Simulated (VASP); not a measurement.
# Li2Pd (P6/mmm) in VASP: single point with PBEsol+D4

Aim: the single point of Li2Pd with PBEsol+D4.

All numbers are computed with VASP 6.6.1; they aren't measurements. Logs are shortened: lines on timing, memory, paths and dates and some standing lists are left out, and cuts for length are marked.

## Step 1: The cell of the first run

It takes space group P6/mmm (No. 191, hexagonal). The conventional cell has a = 4.222 Å, b = 4.222 Å, c = 2.724 Å, α = 90.00°, β = 90.00°, γ = 120.00°. Li (site symmetry -6m2) has 5 Li at 2.44 to 2.72 Å and 6 Pd at 2.79 Å within 3.2 Å. Within 3.6 Å of Pd (site symmetry 6/mmm) lie 2 Pd at 2.72 Å and 12 Li at 2.79 Å.

## Step 2: Single point, PBEsol+D4

INCAR reads:

```
SYSTEM = Li2Pd
PREC = Accurate
ENCUT = 520
EDIFF = 1E-6
ISMEAR = 1
SIGMA = 0.05
LREAL = .False.
LASPH = .True.
NELM = 100
ALGO = Normal
ISIF = 2
LWAVE = .False.
LCHARG = .True.
GGA = PS
IVDW = 13
LELF = .True.
LVHAR = .True.
NBANDS = 15
```

KPOINTS reads:

```
regular mesh
0
Gamma
  7 7 9
  0 0 0
```

POSCAR reads:

```
Li2Pd
1.0
    4.2220000000      0.0000000000      0.0000000000
   -2.1110000000      3.6563592500      0.0000000000
    0.0000000000      0.0000000000      2.7240000000
Li Pd
2 1
Direct
    0.3333333342      0.6666666685      0.5000000000
    0.6666666671      0.3333333342      0.5000000000
    0.0000000000      0.0000000000      0.0000000000
```

Potentials or basis: VASP PAW PBE potentials, release 64 (Li_sv, Pd).

The run is started by

```
cat potpaw_PBE.64/Li_sv/POTCAR potpaw_PBE.64/Pd/POTCAR > POTCAR
mpirun -np 1 vasp_std > vasp.out
```

OUTCAR:

```text
SYSTEM = Li2Pd
   PREC = Accurate
   ENCUT = 520
   EDIFF = 1E-6
   ISMEAR = 1
   LREAL = .False.
   LASPH = .True.
   NELM = 100
   ISIF = 2
   GGA = PS
   IVDW = 13

 ion  position               nearest neighbor table
   1  0.333  0.667  0.500-   2 2.44   2 2.44   2 2.44   3 2.79   3 2.79   3 2.79   3 2.79   3 2.79
                             3 2.79
   2  0.667  0.333  0.500-   1 2.44   1 2.44   1 2.44   3 2.79   3 2.79   3 2.79   3 2.79   3 2.79
                             3 2.79
   3  0.000  0.000  0.000-   2 2.79   2 2.79   1 2.79   1 2.79   1 2.79   1 2.79   2 2.79   2 2.79
                             2 2.79   2 2.79   1 2.79   1 2.79

  LATTYP: Found a hexagonal cell.
 ALAT       =     4.2220000000
 C/A-ratio  =     0.6451918522

  Lattice vectors:

 A1 = (   4.2220000000,   0.0000000000,   0.0000000000)
 A2 = (  -2.1110000000,   3.6563592500,   0.0000000000)
 A3 = (   0.0000000000,   0.0000000000,   2.7240000000)

Analysis of symmetry for initial positions (statically):
=====================================================================
 Subroutine PRICEL returns:
 Original cell was already a primitive cell.

 Routine SETGRP: Setting up the symmetry group for a
 hexagonal supercell.

 Subroutine GETGRP returns: Found 24 space group operations
 (whereof 24 operations were pure point group operations)
 out of a pool of 24 trial point group operations.

The static configuration has the point symmetry D_6h.

Analysis of symmetry for dynamics (positions and initial velocities):
=====================================================================
 Subroutine PRICEL returns:
 Original cell was already a primitive cell.

 Routine SETGRP: Setting up the symmetry group for a
 hexagonal supercell.

 Subroutine GETGRP returns: Found 24 space group operations
 (whereof 24 operations were pure point group operations)
 out of a pool of 24 trial point group operations.

The dynamic configuration has the point symmetry D_6h.

 Subroutine INISYM returns: Found 24 space group operations
 (whereof 24 operations are pure point group operations),
 and found     1 'primitive' translations

----------------------------------------------------------------------------------------

                                     Primitive cell

  volume of cell :      42.0508

  direct lattice vectors                    reciprocal lattice vectors
     4.222000000  0.000000000  0.000000000     0.236854571  0.136748051  0.000000000
    -2.111000000  3.656359250  0.000000000     0.000000000  0.273496101  0.000000000
     0.000000000  0.000000000  2.724000000     0.000000000  0.000000000  0.367107195

  length of vectors
     4.222000000  4.221999996  2.724000000     0.273496101  0.273496101  0.367107195

  position of ions in fractional coordinates (direct lattice)
     0.333333334  0.666666668  0.500000000
     0.666666667  0.333333334  0.500000000
     0.000000000  0.000000000  0.000000000

  ion indices of the primitive-cell ions
   primitive index   ion index
                 1           1
                 2           2
                 3           3

----------------------------------------------------------------------------------------

 KPOINTS: regular mesh

Automatic generation of k-mesh.
 Grid dimensions read from file:
 generate k-points for:    7    7    9

 Generating k-lattice:

  Cartesian coordinates                     Fractional coordinates (reciprocal lattice)
     0.033836367  0.019535436  0.000000000     0.142857143  0.000000000  0.000000000
     0.000000000  0.039070872  0.000000000     0.000000000  0.142857143  0.000000000
     0.000000000  0.000000000  0.040789688     0.000000000  0.000000000  0.111111111

  Length of vectors
     0.039070872  0.039070872  0.040789688

  Shift w.r.t. Gamma in fractional coordinates (k-lattice)
     0.000000000  0.000000000  0.000000000

 Subroutine IBZKPT returns following result:
 ===========================================

 Found     40 irreducible k-points:

 Following reciprocal coordinates:
            Coordinates               Weight
  0.000000  0.000000  0.000000      1.000000
  0.142857  0.000000  0.000000      6.000000
  0.285714 -0.000000  0.000000      6.000000
  0.428571  0.000000  0.000000      6.000000
  0.142857  0.142857  0.000000      6.000000
  0.285714  0.142857  0.000000     12.000000
[... 16 lines left out ...]
  0.428571  0.142857  0.222222     12.000000
  0.285714  0.285714  0.222222     12.000000
 [... further k-points ...]
   k-points           NKPTS =     40   k-points in BZ     NKDIM =     40   number of bands    NBANDS=     15
   number of dos      NEDOS =    301   number of ions     NIONS =      3
   total plane-waves  NPLWV =  20480
   dimension x,y,z NGX =    32 NGY =   32 NGZ =   20
   dimension x,y,z NGXF=    64 NGYF=   64 NGZF=   40
   ions per type =               2   1
   NGX,Y,Z   is equivalent  to a cutoff of  12.60, 12.60, 12.21 a.u.
   NGXF,Y,Z  is equivalent  to a cutoff of  25.20, 25.20, 24.41 a.u.
 SYSTEM =  Li2Pd
   PREC   = accura    normal or accurate (medium, high low for compatibility)
   ISTART =      0    job   : 0-new  1-cont  2-samecut
   ICHARG =      2    charge: 1-file 2-atom 10-const
   ISPIN  =      1    spin polarized calculation?
   LNONCOLLINEAR =      F non collinear calculations
   LSORBIT =      F    spin-orbit coupling
   LASPH  =      T    aspherical Exc in radial PAW
   ENCUT  =  520.0 eV  38.22 Ry    6.18 a.u.   7.85  7.85  5.06*2*pi/ulx,y,z
   NELM   =    100;   NELMIN=  2; NELMDL= -5     # of ELM steps
   EDIFF  = 0.1E-05   stopping-criterion for ELM
   LREAL  =      F    real-space projection
   EDIFFG = 0.1E-04   stopping-criterion for IOM
   NSW    =      0    number of steps for IOM
   IBRION =     -1    ionic relax: 0-MD 1-quasi-New 2-CG
   NFREE  =      0    steps in history (QN), initial steepest desc. (CG)
   ISIF   =      2    stress and relaxation
   ISYM   =      2    0-nonsym 1-usesym 2-fastsym
   POTIM  = 0.5000    time-step for ionic-motion
   TEBEG  =    0.0;   TEEND  =   0.0 temperature during run
   PSTRESS=    0.0 pullay stress
   NELECT =      16.0000    total number of electrons
   NUPDOWN=      -1.0000    fix difference up-down
   EMIN   =  10.00;   EMAX   =-10.00  energy-range for DOS
   EFERMI =   0.00;   METHOD = LEGACY
   ISMEAR =     1;   SIGMA  =   0.05  broadening in eV -4-tet -1-fermi 0-gaus
   EFERMI_NEDOS =   21; number of points for ismear=-14 and -15
   IALGO  =     38    algorithm
   IMIX   =      4    mixing-type and parameters
     AMIX     =   0.40;   BMIX     =  1.00
     AMIX_MAG =   1.60;   BMIX_MAG =  1.00
  volume/ion in A,a.u.               =      14.02        94.59
  Fermi-wavevector in a.u.,A,eV,Ry     =   1.186288  2.241759 19.147192  1.407279
  Thomas-Fermi vector in A             =   2.322464
   LORBIT       =      0    0 simple, 1 ext, 2 COOP (PROOUT), +10 PAW based schemes
   GGA     = PS    functional components
   LHFCALC =     F    Hartree Fock is set to
   AEXX    =    0.0000 exact exchange contribution
   IVDW    =    13    specifies the selected vdW correction
   LEPSILON=     F    determine dielectric tensor
   LRPA    =     F    only Hartree local field effects (RPA)
 non-spin polarized calculation
 Methfessel and Paxton  Order N= 1 SIGMA  =   0.05
  energy-cutoff  :      520.00
  volume of cell :       42.05
 maximum number of plane-waves:      1147
 NGX is ok and might be reduce to    32
   NGX = 15   NGY = 15   NGZ = 11

 number of electron      15.9999996 magnetization

 Free energy of the ion-electron system (eV)
  ---------------------------------------------------
  ext. energy  EPLUGINS =         0.00000000
  ---------------------------------------------------
  free energy    TOTEN  =       -10.87811174 eV

  energy without entropy =      -10.87716993  energy(sigma->0) =      -10.87779780

 E-fermi :   4.5692     XC(G=0):  -9.9450

 val. band max:        4.5396643577   @ k =   0.0000   0.0000   0.4444
 cond. band min:       4.5767762625   @ k =   0.2857   0.1429   0.1111
 fundamental gap:      0.0371119048
 Fermi energy:         4.5691663698

 k-point     1 :       0.0000    0.0000    0.0000
  band No.  band energies     occupation
      1     -40.7311      2.00000
      2     -40.6285      2.00000
      3      -0.7508      2.00000
      4       0.7444      2.00000
      5       1.5137      2.00000
      6       1.5137      2.00000
      7       3.3158      2.00000
      8       3.3158      2.00000
      9       8.5930      0.00000
     10       8.5930      0.00000
     11       9.9816      0.00000
     12       9.9816      0.00000
     13      13.5150      0.00000
     14      14.7153      0.00000
     15      15.7502      0.00000

 k-point     2 :       0.1429    0.0000    0.0000
  band No.  band energies     occupation
      1     -40.7264      2.00000
      2     -40.6329      2.00000
      3      -0.6080      2.00000
      4       0.7915      2.00000
      5       1.5102      2.00000
      6       1.6233      2.00000
      7       3.2989      2.00000
      8       3.3125      2.00000
      9       7.0722      0.00000
     10       7.4762      0.00000
     11      10.8938      0.00000
     12      11.3876      0.00000
     13      13.9734      0.00000
     14      15.5061      0.00000
     15      16.0394      0.00000
[... 365 lines left out ...]
      3       1.3386      2.00000
      4       1.6814      2.00000
      5       1.6897      2.00000
      6       2.0796      2.00000
      7       2.3665      2.00000
      8       2.9113      2.00000
      9       4.4347      2.00095
     10       6.5175      0.00000
     11      12.0552      0.00000
     12      13.6419      0.00000
     13      14.0217      0.00000
     14      17.2218      0.00000
     15      17.3299      0.00000

 k-point    24 :       0.2857    0.2857    0.2222
  band No.  band energies     occupation
      1     -40.6792      2.00000
      2     -40.6607      2.00000
      3       1.5012      2.00000
      4       1.6437      2.00000
      5       1.6881      2.00000
      6       2.1861      2.00000
      7       2.2128      2.00000
      8       2.7738      2.00000
      9       4.9460     -0.00000
     10       5.7694      0.00000
     11      13.1047      0.00000
     12      13.5435      0.00000
     13      13.8669      0.00000
     14      16.3907      0.00000
     15      16.7226      0.00000

 [... further k-points ...]

------------------------ aborting loop because EDIFF is reached ----------------------------------------

  DFT-D4 for vdW energy calculation

  Edisp (eV):   -0.21917

  FORCE on cell =-STRESS in cart. coord.  units (eV):
  Direction    XX          YY          ZZ          XY          YZ          ZX
  --------------------------------------------------------------------------------------
  -------------------------------------------------------------------------------------
  Total      -0.31228    -0.31228    -1.71233     0.00000    -0.00000     0.00000
  in kB     -11.89818   -11.89818   -65.24163     0.00000    -0.00000     0.00000
  external pressure =      -29.68 kB  Pullay stress =        0.00 kB

 VOLUME and BASIS-vectors are now :
 -----------------------------------------------------------------------------
  energy-cutoff  :      520.00
  volume of cell :       42.05
      direct lattice vectors                 reciprocal lattice vectors
     4.222000000  0.000000000  0.000000000     0.236854571  0.136748051  0.000000000
    -2.111000000  3.656359250  0.000000000     0.000000000  0.273496101  0.000000000
     0.000000000  0.000000000  2.724000000     0.000000000  0.000000000  0.367107195

 POSITION                                       TOTAL-FORCE (eV/Angst)
 -----------------------------------------------------------------------------------
     -0.00000      2.43757      1.36200         0.000000     -0.000000      0.000000
      2.11100      1.21879      1.36200        -0.000000      0.000000      0.000000
      0.00000      0.00000      0.00000        -0.000000      0.000000      0.000000
 -----------------------------------------------------------------------------------
    total drift:                                0.000000     -0.000004     -0.000000

  FREE ENERGIE OF THE ION-ELECTRON SYSTEM (eV)
  ---------------------------------------------------
  free  energy   TOTEN  =       -11.0972797147 eV

  energy  without entropy=      -11.0963378984  energy(sigma->0) =      -11.09696578
```

Wall time 16 s (1 thread of AMD EPYC 7R43 (Zen 3), shared host); peak memory 0.13 GiB.

What came out:

```
Free energy                : -11.0973 eV
Band gap on the k mesh     : zero (bands 8 and 9 overlap by 2.02 eV)
Dispersion energy per atom : -0.073 eV
```

Caveat: the cutoff is under 1.25 times the usual one of these potentials, so pressure, stress and relaxed cells hold a basis-set (Pulay) error; the PAW data sets were made with another functional, which shifts forces and pressure a little.
